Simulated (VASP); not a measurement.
# Native point defects of GaCo, part 2 of 3

Wanted: a map of the native defects of GaCo, all in one supercell and at one level. The start is a cell from a database of measured crystal structures.

VASP 6.6.1, plane waves and PAW; the level of theory is named at each step.

So far. Step 5 (Reference Ga): The run ended after 2 ionic steps, 0.000 eV below its first step, once forces and stress met EDIFFG = -0.02. Step 5 (Reference Ga): Energy at zero smearing: -13.35085 eV.

## (6) Relaxing the defect, 53 atoms, defect Co vacancy

This step: PBEsol, spin-polarised from a ferromagnetic start; plane waves and PAW (Ga, Co) (VASP 6.6.1).

System of this step: Ga27Co26. The cell holds 53 atoms: 27 Ga and 26 Co. Cell: a = 8.521 Å, b = 8.521 Å, c = 8.521 Å, α = 90.0°, β = 90.0°, γ = 90.0°. It derives from GaCo. Nearest the centre at fractional (0.000, 0.000, 0.000): Ga27 at 2.46 Å, Ga9 at 2.46 Å, Ga21 at 2.46 Å, Ga25 at 2.46 Å, Ga19 at 2.46 Å, Ga3 at 2.46 Å, Ga7 at 2.46 Å, Ga1 at 2.46 Å.

The host is treated as a metal, since its gap is under 0.3 eV or closed. The run keeps 48 symmetry operations, which cuts the number of k-points but bars distortions that break them. The atoms relax at the host's fixed cell.

INCAR reads:

```
SYSTEM = Ga27Co26
PREC = Normal
ENCUT = 300
EDIFF = 1E-05
NELM = 120
ISMEAR = 1
SIGMA = 0.2
LREAL = Auto
ALGO = Fast
GGA = PS
NBANDS = 230
ISPIN = 2
MAGMOM = 0 0 0 0 0 0 0 0 0 0 0 0 0 0 0 0 0 0 0 0 0 0 0 0 0 0 0 2 2 2 2 2 2 2 2 2 2 2 2 2 2 2 2 2 2 2 2 2 2 2 2 2 2
LASPH = .TRUE.
LMAXMIX = 4
LORBIT = 11
LWAVE = .FALSE.
LCHARG = .TRUE.
KPAR = 4
NCORE = 2
IBRION = 2
NSW = 50
ISIF = 2
EDIFFG = -0.03
POTIM = 0.4
MAXMIX = 40
ISYM = 2
```

POSCAR reads:

```
Ga27Co26
1.0
    8.5214324964      0.0000000000      0.0000000000
    0.0000000000      8.5214324964      0.0000000000
    0.0000000000      0.0000000000      8.5214324964
Ga Co
27 26
Direct
    0.1666666700      0.1666666700      0.1666666700
    0.1666666700      0.1666666700      0.5000000000
    0.1666666700      0.1666666700      0.8333333300
    0.1666666700      0.5000000000      0.1666666700
    0.1666666700      0.5000000000      0.5000000000
    0.1666666700      0.5000000000      0.8333333300
    0.1666666700      0.8333333300      0.1666666700
    0.1666666700      0.8333333300      0.5000000000
    0.1666666700      0.8333333300      0.8333333300
    0.5000000000      0.1666666700      0.1666666700
    0.5000000000      0.1666666700      0.5000000000
    0.5000000000      0.1666666700      0.8333333300
    0.5000000000      0.5000000000      0.1666666700
    0.5000000000      0.5000000000      0.5000000000
    0.5000000000      0.5000000000      0.8333333300
    0.5000000000      0.8333333300      0.1666666700
    0.5000000000      0.8333333300      0.5000000000
    0.5000000000      0.8333333300      0.8333333300
    0.8333333300      0.1666666700      0.1666666700
    0.8333333300      0.1666666700      0.5000000000
    0.8333333300      0.1666666700      0.8333333300
    0.8333333300      0.5000000000      0.1666666700
    0.8333333300      0.5000000000      0.5000000000
    0.8333333300      0.5000000000      0.8333333300
    0.8333333300      0.8333333300      0.1666666700
    0.8333333300      0.8333333300      0.5000000000
    0.8333333300      0.8333333300      0.8333333300
    0.0000000000      0.0000000000      0.3333333300
    0.0000000000      0.0000000000      0.6666666700
    0.0000000000      0.3333333300      0.0000000000
    0.0000000000      0.3333333300      0.3333333300
    0.0000000000      0.3333333300      0.6666666700
    0.0000000000      0.6666666700      0.0000000000
    0.0000000000      0.6666666700      0.3333333300
    0.0000000000      0.6666666700      0.6666666700
    0.3333333300      0.0000000000      0.0000000000
    0.3333333300      0.0000000000      0.3333333300
    0.3333333300      0.0000000000      0.6666666700
    0.3333333300      0.3333333300      0.0000000000
    0.3333333300      0.3333333300      0.3333333300
    0.3333333300      0.3333333300      0.6666666700
    0.3333333300      0.6666666700      0.0000000000
    0.3333333300      0.6666666700      0.3333333300
    0.3333333300      0.6666666700      0.6666666700
    0.6666666700      0.0000000000      0.0000000000
    0.6666666700      0.0000000000      0.3333333300
    0.6666666700      0.0000000000      0.6666666700
    0.6666666700      0.3333333300      0.0000000000
    0.6666666700      0.3333333300      0.3333333300
    0.6666666700      0.3333333300      0.6666666700
    0.6666666700      0.6666666700      0.0000000000
    0.6666666700      0.6666666700      0.3333333300
    0.6666666700      0.6666666700      0.6666666700
```

KPOINTS reads:

```
Automatic mesh
0
Monkhorst-Pack
3 3 3
0 0 0
```

PAW data sets: Ga and Co (PBE family, release 64).

The run is started by

```bash
$ mpirun -np 8 vasp_std
```

The job ended after 3.2 min (8 MPI ranks of Intel Xeon 6975P-C (Granite Rapids), shared host; peak memory 3.2 GiB).

The steps of the relaxation:

| step | energy less that of the first step (eV) | largest force (eV/Å) |
| --- | --- | --- |
| 1 | 0.0000 | 0.6217 |
| 2 | -0.1193 | 0.4418 |
| 3 | -0.2277 | 0.2289 |
| 4 | -0.2595 | 0.1020 |
| 5 | -0.2658 | 0.0566 |
| 6 | -0.2660 | 0.0557 |
| 7 | -0.2672 | 0.0130 |

The atoms that moved most (Å):

| atom | dx | dy | dz | length |
| --- | --- | --- | --- | --- |
| Ga1 | -0.053 | -0.053 | -0.053 | 0.092 |
| Ga3 | -0.053 | -0.053 | 0.053 | 0.092 |
| Ga7 | -0.053 | 0.053 | -0.053 | 0.092 |
| Ga9 | -0.053 | 0.053 | 0.053 | 0.092 |
| Ga25 | 0.053 | 0.053 | -0.053 | 0.092 |
| Ga27 | 0.053 | 0.053 | 0.053 | 0.092 |
| Ga21 | 0.053 | -0.053 | 0.053 | 0.092 |
| Ga19 | 0.053 | -0.053 | -0.053 | 0.092 |

This step gave:

* electronic cycles: 69
* electrons: 315
* free energy (TOTEN): -310.7423 eV
* energy at zero smearing: -310.7391 eV
* Fermi energy: 7.567 eV
* moment of the cell, from the last line of the log: -0.0058 μB

The spin moment in the PAW sphere vanishes on all atoms.

Valence density in the ac plane at fractional y = 0.000, through the centre, with atoms of Co within 0.45 Å of it. It is the smooth field of the valence electrons, not physical close to the nuclei.

Ten even steps from '_' (0.0 e/Å³) to '@' (8.6 e/Å³), each cell a mean:
```
____________..++##==..______::**##--____________
______________..::..__________::::..____________
________________________________________________
________________________________________________
________________________________________________
________________..______________..______________
==::________..==++::________..==++--________..--
@@==..______::##@@==________::##@@++..______::##
%%==..______::**##--________..++##==________::**
::..__________..::..__________..::..__________::
________________________________________________
________________________________________________
________________________________________________
..____________________________________________..
++--________..====::________..--==::________..==
@@++..______::##@@==________::##@@++..______::##
##--________::**##==________..**##==________..++
::..__________::::..__________::::..__________..
________________________________________________
________________________________________________
________________________________________________
________________..____________....______________
____________..--++--________..====::____________
____________::##@@++..______::%%@@==____________
```
Columns run along a (8.5 Å), rows up along c (8.5 Å). Atoms in or near the plane, at fractional coordinates: Co at (0.00, 0.34), Co at (0.00, 0.66), Co at (0.34, 0.00), Co at (0.33, 0.33), Co at (0.33, 0.67), Co at (0.66, 0.00), Co at (0.67, 0.33), Co at (0.67, 0.67).

The run ended after 7 ionic steps, 0.267 eV below its first step, once the forces on the free atoms met EDIFFG = -0.03.

The 8 first neighbours (Ga) lie 2.46 Å from the site in the perfect crystal and 2.37 Å on average after the relaxation (-3.7 %).

## (7) This defect's formation energies, 53 atoms, defect vacancy, element Co

This step: point defect, PBEsol; plane waves and PAW (VASP 6.6.1).

No new run; the numbers come from the runs before.

Numbers from this step:

* formation energy of the neutral defect: 0.3830 eV
* host formation enthalpy: -0.3629 eV/atom

Formation energy:

| formation energy (eV) | largest move (Å) |
| --- | --- |
| 0.383 | 0.09206 |

The formation energy is the energy of the relaxed defect cell less that of the perfect cell, with each removed atom booked to its reference and each added atom taken from it.

References, in eV an atom: Co -7.746 (crystal P6_3/mmc) and Ga -3.338 (crystal Cmce). They were run at the supercell's cutoff and functional, without U, and count each element from its own phase.

## (8) Relaxing the defect, 53 atoms, defect Ga vacancy

This step: PBEsol, spin-polarised from a ferromagnetic start; plane waves and PAW (Ga, Co) (VASP 6.6.1).

System of this step: Ga26Co27. The cell holds 53 atoms: 26 Ga and 27 Co. Its edges and angles: a = 8.521 Å, b = 8.521 Å, c = 8.521 Å, α = 90.0°, β = 90.0°, γ = 90.0°. It derives from GaCo. Nearest the centre at fractional (0.167, 0.167, 0.167): Co40 at 2.46 Å, Co31 at 2.46 Å, Co37 at 2.46 Å, Co39 at 2.46 Å, Co36 at 2.46 Å, Co28 at 2.46 Å, Co30 at 2.46 Å, Co27 at 2.46 Å.

INCAR reads:

```
SYSTEM = Ga26Co27
PREC = Normal
ENCUT = 300
EDIFF = 1E-05
NELM = 120
ISMEAR = 1
SIGMA = 0.2
LREAL = Auto
ALGO = Fast
GGA = PS
NBANDS = 232
ISPIN = 2
MAGMOM = 0 0 0 0 0 0 0 0 0 0 0 0 0 0 0 0 0 0 0 0 0 0 0 0 0 0 2 2 2 2 2 2 2 2 2 2 2 2 2 2 2 2 2 2 2 2 2 2 2 2 2 2 2
LASPH = .TRUE.
LMAXMIX = 4
LORBIT = 11
LWAVE = .FALSE.
LCHARG = .TRUE.
KPAR = 4
NCORE = 2
IBRION = 2
NSW = 50
ISIF = 2
EDIFFG = -0.03
POTIM = 0.4
MAXMIX = 40
ISYM = 2
```

Changes to POSCAR since step 6:

```diff
@@ -1,2 +1,2 @@
-Ga27Co26
+Ga26Co27
 1.0
@@ -6,5 +6,4 @@
 Ga Co
-27 26
+26 27
 Direct
-    0.1666666700      0.1666666700      0.1666666700
     0.1666666700      0.1666666700      0.5000000000
@@ -35,2 +34,3 @@
     0.8333333300      0.8333333300      0.8333333300
+    0.0000000000      0.0000000000      0.0000000000
     0.0000000000      0.0000000000      0.3333333300
```

KPOINTS is that of step 6.

The run is started by

```bash
$ mpirun -np 8 vasp_std
```

It took 2.9 min on 8 MPI ranks; peak memory 3.2 GiB.

Relaxation path:

| step | energy less that of the first step (eV) | largest force (eV/Å) |
| --- | --- | --- |
| 1 | 0.0000 | 0.7129 |
| 2 | -0.1085 | 0.4041 |
| 3 | -0.1515 | 0.1657 |
| 4 | -0.1672 | 0.0962 |
| 5 | -0.1756 | 0.0679 |
| 6 | -0.1757 | 0.0657 |
| 7 | -0.1757 | 0.0656 |
| 8 | -0.1776 | 0.0268 |

The atoms that moved most (Å):

| atom | dx | dy | dz | length |
| --- | --- | --- | --- | --- |
| Ga2 | 0.000 | 0.000 | 0.077 | 0.077 |
| Ga6 | 0.000 | 0.077 | 0.000 | 0.077 |
| Ga18 | 0.077 | 0.000 | 0.000 | 0.077 |
| Ga3 | 0.000 | -0.077 | 0.000 | 0.077 |
| Ga9 | -0.077 | 0.000 | 0.000 | 0.077 |
| Ga1 | 0.000 | 0.000 | -0.077 | 0.077 |
| Co29 | 0.012 | 0.012 | 0.000 | 0.017 |
| Co33 | 0.012 | 0.000 | 0.012 | 0.017 |

This step gave:

```yaml
electronic_cycles: 60
electrons: 321
free_energy_toten: -313.5864 eV
energy_at_zero_smearing: -313.6060 eV
fermi_energy: 7.592 eV
moment_of_the_cell_from_the_last_line_of_the_log: 0 μB
```

Valence density in the ac plane at fractional y = 0.167, through the centre, with atoms of Ga within 0.45 Å of it. It is the smooth field of the valence electrons, not physical close to the nuclei.

Ten even steps from '_' (-0.03 e/Å³) to '@' (0.27 e/Å³), each cell a mean:
```
@@%%%%%%%%%%%%%%@@@@@@@@%%%%@@@@@@@@%%%%%%@@@@@@
%%@@@@%%%%@@@@@@%%@@@@@@%%@@@@@@%%@@@@@@%%@@@@@@
%%@@%%++--##@@@@%%@@%%++==##@@%%%%@@@@++==##@@@@
%%@@##::__==%%%%%%@@##::__==%%%%%%@@##::__==%%%%
%%@@%%==--**@@%%%%@@%%--::++@@%%%%@@%%--::++@@%%
%%@@@@%%%%@@@@%%%%@@@@%%##%%@@%%%%@@@@%%##@@@@%%
%%%%%%%%%%%%%%%%%%@@@@@@@@@@@@%%%%@@@@@@@@@@@@@@
@@%%%%######%%%%@@@@%%%%%%%%%%@@@@%%%%%%%%%%%%@@
@@%%%%%%%%%%%%%%@@@@%%%%%%%%%%@@@@%%%%%%%%%%@@@@
%%%%@@%%%%@@@@%%%%@@@@@@%%@@@@%%%%@@@@@@%%@@@@@@
%%@@%%**++##@@%%%%@@%%++==##@@%%%%@@%%++==##@@%%
%%@@##::__++%%%%%%@@##::__==%%%%%%@@##::__==%%%%
%%@@%%--..++@@@@%%@@%%--::++@@%%%%@@%%--::++@@@@
%%@@@@##**%%@@@@%%@@@@%%##%%@@%%%%@@@@%%##%%@@@@
@@@@@@@@%%@@@@@@@@@@@@@@@@@@@@@@@@@@@@@@@@@@@@@@
%%%%##****####%%%%@@%%%%%%%%%%@@@@%%%%%%%%%%%%@@
##**++======++##%%@@@@@@%%%%%%%%%%%%%%%%%%@@@@%%
**++==------==++##@@@@@@%%@@@@%%%%%%@@@@%%@@@@%%
**==--::::::--==##@@%%++++##@@%%##%%@@**==##@@%%
++--::::::::--==**%%**..__++%%%%##%%%%--__--%%%%
++==::::::::--==**@@##--::**%%%%##%%%%==::++%%%%
**==--::::--==++##@@@@%%##%%@@%%%%%%@@%%##%%@@%%
##**====--==++**%%@@@@@@@@@@%%%%%%%%@@@@@@@@@@%%
%%##**++++****##%%@@%%%%%%%%%%@@@@%%%%%%%%%%%%@@
```
Columns run along a (8.5 Å), rows up along c (8.5 Å). Atoms in or near the plane, at fractional coordinates: Ga at (0.17, 0.49), Ga at (0.17, 0.84), Ga at (0.49, 0.17), Ga at (0.50, 0.50), Ga at (0.50, 0.83), Ga at (0.84, 0.17), Ga at (0.83, 0.50), Ga at (0.83, 0.83).

The run ended after 8 ionic steps, 0.178 eV below its first step, once the forces on the free atoms met EDIFFG = -0.03.

The total moment is the log's last value; OUTCAR's line is one cycle older.

The 8 first neighbours (Co) lie 2.46 Å from the site in the perfect crystal and 2.46 Å on average after the relaxation (+0.2 %).

## (9) Energies of this defect, 53 atoms, defect vacancy, element Ga

This step: point defect, PBEsol; plane waves and PAW (VASP 6.6.1).

This step runs nothing: it gathers the runs above.

Numbers from this step:

| Quantity | Value |
| --- | --- |
| formation energy of the neutral defect | 1.925 eV |

Formation energy:

| formation energy (eV) | largest move (Å) |
| --- | --- |
| 1.925 | 0.07713 |

E_f is E(defect cell) less E(perfect cell), corrected for the atoms exchanged with their references.

References, in eV an atom: Co -7.746 (crystal P6_3/mmc) and Ga -3.338 (crystal Cmce). They were run at the supercell's cutoff and functional, without U, and count each element from its own phase.

## (10) Relaxing the defect, 54 atoms, defect Co on the Ga site

This step: PBEsol, spin-polarised from a ferromagnetic start; plane waves and PAW (Co, Ga) (VASP 6.6.1).

System of this step: Ga13Co14. The cell holds 54 atoms: 28 Co and 26 Ga. Cell: a = 8.521 Å, b = 8.521 Å, c = 8.521 Å, α = 90.0°, β = 90.0°, γ = 90.0°. It derives from GaCo. Nearest the centre at fractional (0.167, 0.167, 0.167): Co1 at 0.00 Å, Co15 at 2.46 Å, Co12 at 2.46 Å, Co6 at 2.46 Å, Co14 at 2.46 Å, Co11 at 2.46 Å, Co5 at 2.46 Å, Co3 at 2.46 Å.

INCAR reads:

```
SYSTEM = Ga13Co14
PREC = Normal
ENCUT = 300
EDIFF = 1E-05
NELM = 120
ISMEAR = 1
SIGMA = 0.2
LREAL = Auto
ALGO = Fast
GGA = PS
NBANDS = 241
ISPIN = 2
MAGMOM = 2 2 2 2 2 2 2 2 2 2 2 2 2 2 2 2 2 2 2 2 2 2 2 2 2 2 2 2 0 0 0 0 0 0 0 0 0 0 0 0 0 0 0 0 0 0 0 0 0 0 0 0 0 0
LASPH = .TRUE.
LMAXMIX = 4
LORBIT = 11
LWAVE = .FALSE.
LCHARG = .TRUE.
KPAR = 4
NCORE = 2
IBRION = 2
NSW = 50
ISIF = 2
EDIFFG = -0.03
POTIM = 0.4
MAXMIX = 40
ISYM = 2
```

POSCAR reads:

```
Ga13Co14
1.0
    8.5214324964      0.0000000000      0.0000000000
    0.0000000000      8.5214324964      0.0000000000
    0.0000000000      0.0000000000      8.5214324964
Co Ga
28 26
Direct
    0.1666666700      0.1666666700      0.1666666700
    0.0000000000      0.0000000000      0.0000000000
    0.0000000000      0.0000000000      0.3333333300
    0.0000000000      0.0000000000      0.6666666700
    0.0000000000      0.3333333300      0.0000000000
    0.0000000000      0.3333333300      0.3333333300
    0.0000000000      0.3333333300      0.6666666700
    0.0000000000      0.6666666700      0.0000000000
    0.0000000000      0.6666666700      0.3333333300
    0.0000000000      0.6666666700      0.6666666700
    0.3333333300      0.0000000000      0.0000000000
    0.3333333300      0.0000000000      0.3333333300
    0.3333333300      0.0000000000      0.6666666700
    0.3333333300      0.3333333300      0.0000000000
    0.3333333300      0.3333333300      0.3333333300
    0.3333333300      0.3333333300      0.6666666700
    0.3333333300      0.6666666700      0.0000000000
    0.3333333300      0.6666666700      0.3333333300
    0.3333333300      0.6666666700      0.6666666700
    0.6666666700      0.0000000000      0.0000000000
    0.6666666700      0.0000000000      0.3333333300
    0.6666666700      0.0000000000      0.6666666700
    0.6666666700      0.3333333300      0.0000000000
    0.6666666700      0.3333333300      0.3333333300
    0.6666666700      0.3333333300      0.6666666700
    0.6666666700      0.6666666700      0.0000000000
    0.6666666700      0.6666666700      0.3333333300
    0.6666666700      0.6666666700      0.6666666700
    0.1666666700      0.1666666700      0.5000000000
    0.1666666700      0.1666666700      0.8333333300
    0.1666666700      0.5000000000      0.1666666700
    0.1666666700      0.5000000000      0.5000000000
    0.1666666700      0.5000000000      0.8333333300
    0.1666666700      0.8333333300      0.1666666700
    0.1666666700      0.8333333300      0.5000000000
    0.1666666700      0.8333333300      0.8333333300
    0.5000000000      0.1666666700      0.1666666700
    0.5000000000      0.1666666700      0.5000000000
    0.5000000000      0.1666666700      0.8333333300
    0.5000000000      0.5000000000      0.1666666700
    0.5000000000      0.5000000000      0.5000000000
    0.5000000000      0.5000000000      0.8333333300
    0.5000000000      0.8333333300      0.1666666700
    0.5000000000      0.8333333300      0.5000000000
    0.5000000000      0.8333333300      0.8333333300
    0.8333333300      0.1666666700      0.1666666700
    0.8333333300      0.1666666700      0.5000000000
    0.8333333300      0.1666666700      0.8333333300
    0.8333333300      0.5000000000      0.1666666700
    0.8333333300      0.5000000000      0.5000000000
    0.8333333300      0.5000000000      0.8333333300
    0.8333333300      0.8333333300      0.1666666700
    0.8333333300      0.8333333300      0.5000000000
    0.8333333300      0.8333333300      0.8333333300
```

KPOINTS is that of step 8.

Potentials, in the order of the species: Co and Ga (PBE family, release 64).

The run is started by

```bash
$ mpirun -np 8 vasp_std
```

It took 3.8 min on 8 MPI ranks; peak memory 3.2 GiB.

The steps of the relaxation:

| step | energy less that of the first step (eV) | largest force (eV/Å) |
| --- | --- | --- |
| 1 | 0.0000 | 0.6444 |
| 2 | -0.0778 | 0.3577 |
| 3 | -0.1083 | 0.1231 |
| 4 | -0.1086 | 0.1150 |
| 5 | -0.1181 | 0.0705 |
| 6 | -0.1243 | 0.0388 |
| 7 | -0.1216 | 0.0729 |
| 8 | -0.1256 | 0.0242 |

The atoms that moved most (Å):

| atom | dx | dy | dz | length |
| --- | --- | --- | --- | --- |
| Ga29 | 0.000 | 0.000 | -0.066 | 0.066 |
| Ga30 | 0.000 | 0.000 | 0.066 | 0.066 |
| Ga31 | 0.000 | -0.066 | 0.000 | 0.066 |
| Ga34 | 0.000 | 0.066 | 0.000 | 0.066 |
| Ga37 | -0.066 | 0.000 | 0.000 | 0.066 |
| Ga46 | 0.066 | 0.000 | 0.000 | 0.066 |
| Co18 | -0.009 | 0.000 | -0.009 | 0.013 |
| Co16 | -0.009 | -0.009 | 0.000 | 0.013 |

The run ended after 8 ionic steps, 0.126 eV below its first step, once the forces on the free atoms met EDIFFG = -0.03.

The 8 first neighbours (Co) lie 2.46 Å from the site in the perfect crystal and 2.46 Å on average after the relaxation (+0.1 %).

## (11) Energies of this defect, 54 atoms, defect substitution, element Ga

This step: point defect, PBEsol; plane waves and PAW (VASP 6.6.1).

No new run; the numbers come from the runs before.

Formation energy:

| formation energy (eV) | largest move (Å) |
| --- | --- |
| 1.194 | 0.06635 |

The formation energy is the energy of the relaxed defect cell less that of the perfect cell, with each removed atom booked to its reference and each added atom taken from it.

References, in eV an atom: Co -7.746 (crystal P6_3/mmc) and Ga -3.338 (crystal Cmce). They were run at the supercell's cutoff and functional, without U, and count each element from its own phase.

(Continued in part 3 of 3.)

[Lines on the potential files, build, host, timing and source positions are cut from VASP's logs without a mark.]

[Logs are printed without paths, hosts, clocks, repeated set-up lines and the standing remarks that a program may print on its own settings, such as how far it seeks lower states.]

[Hosts, paths, dates, database ids (printed as entryN), source tags and the programs' standing remarks are cut or masked in the printed files.]

[Runs that stopped without an error message from VASP are left out.]

[In band tables of VASP the shares of atoms and orbitals are scaled to a sum of 1 inside the atoms' spheres.]
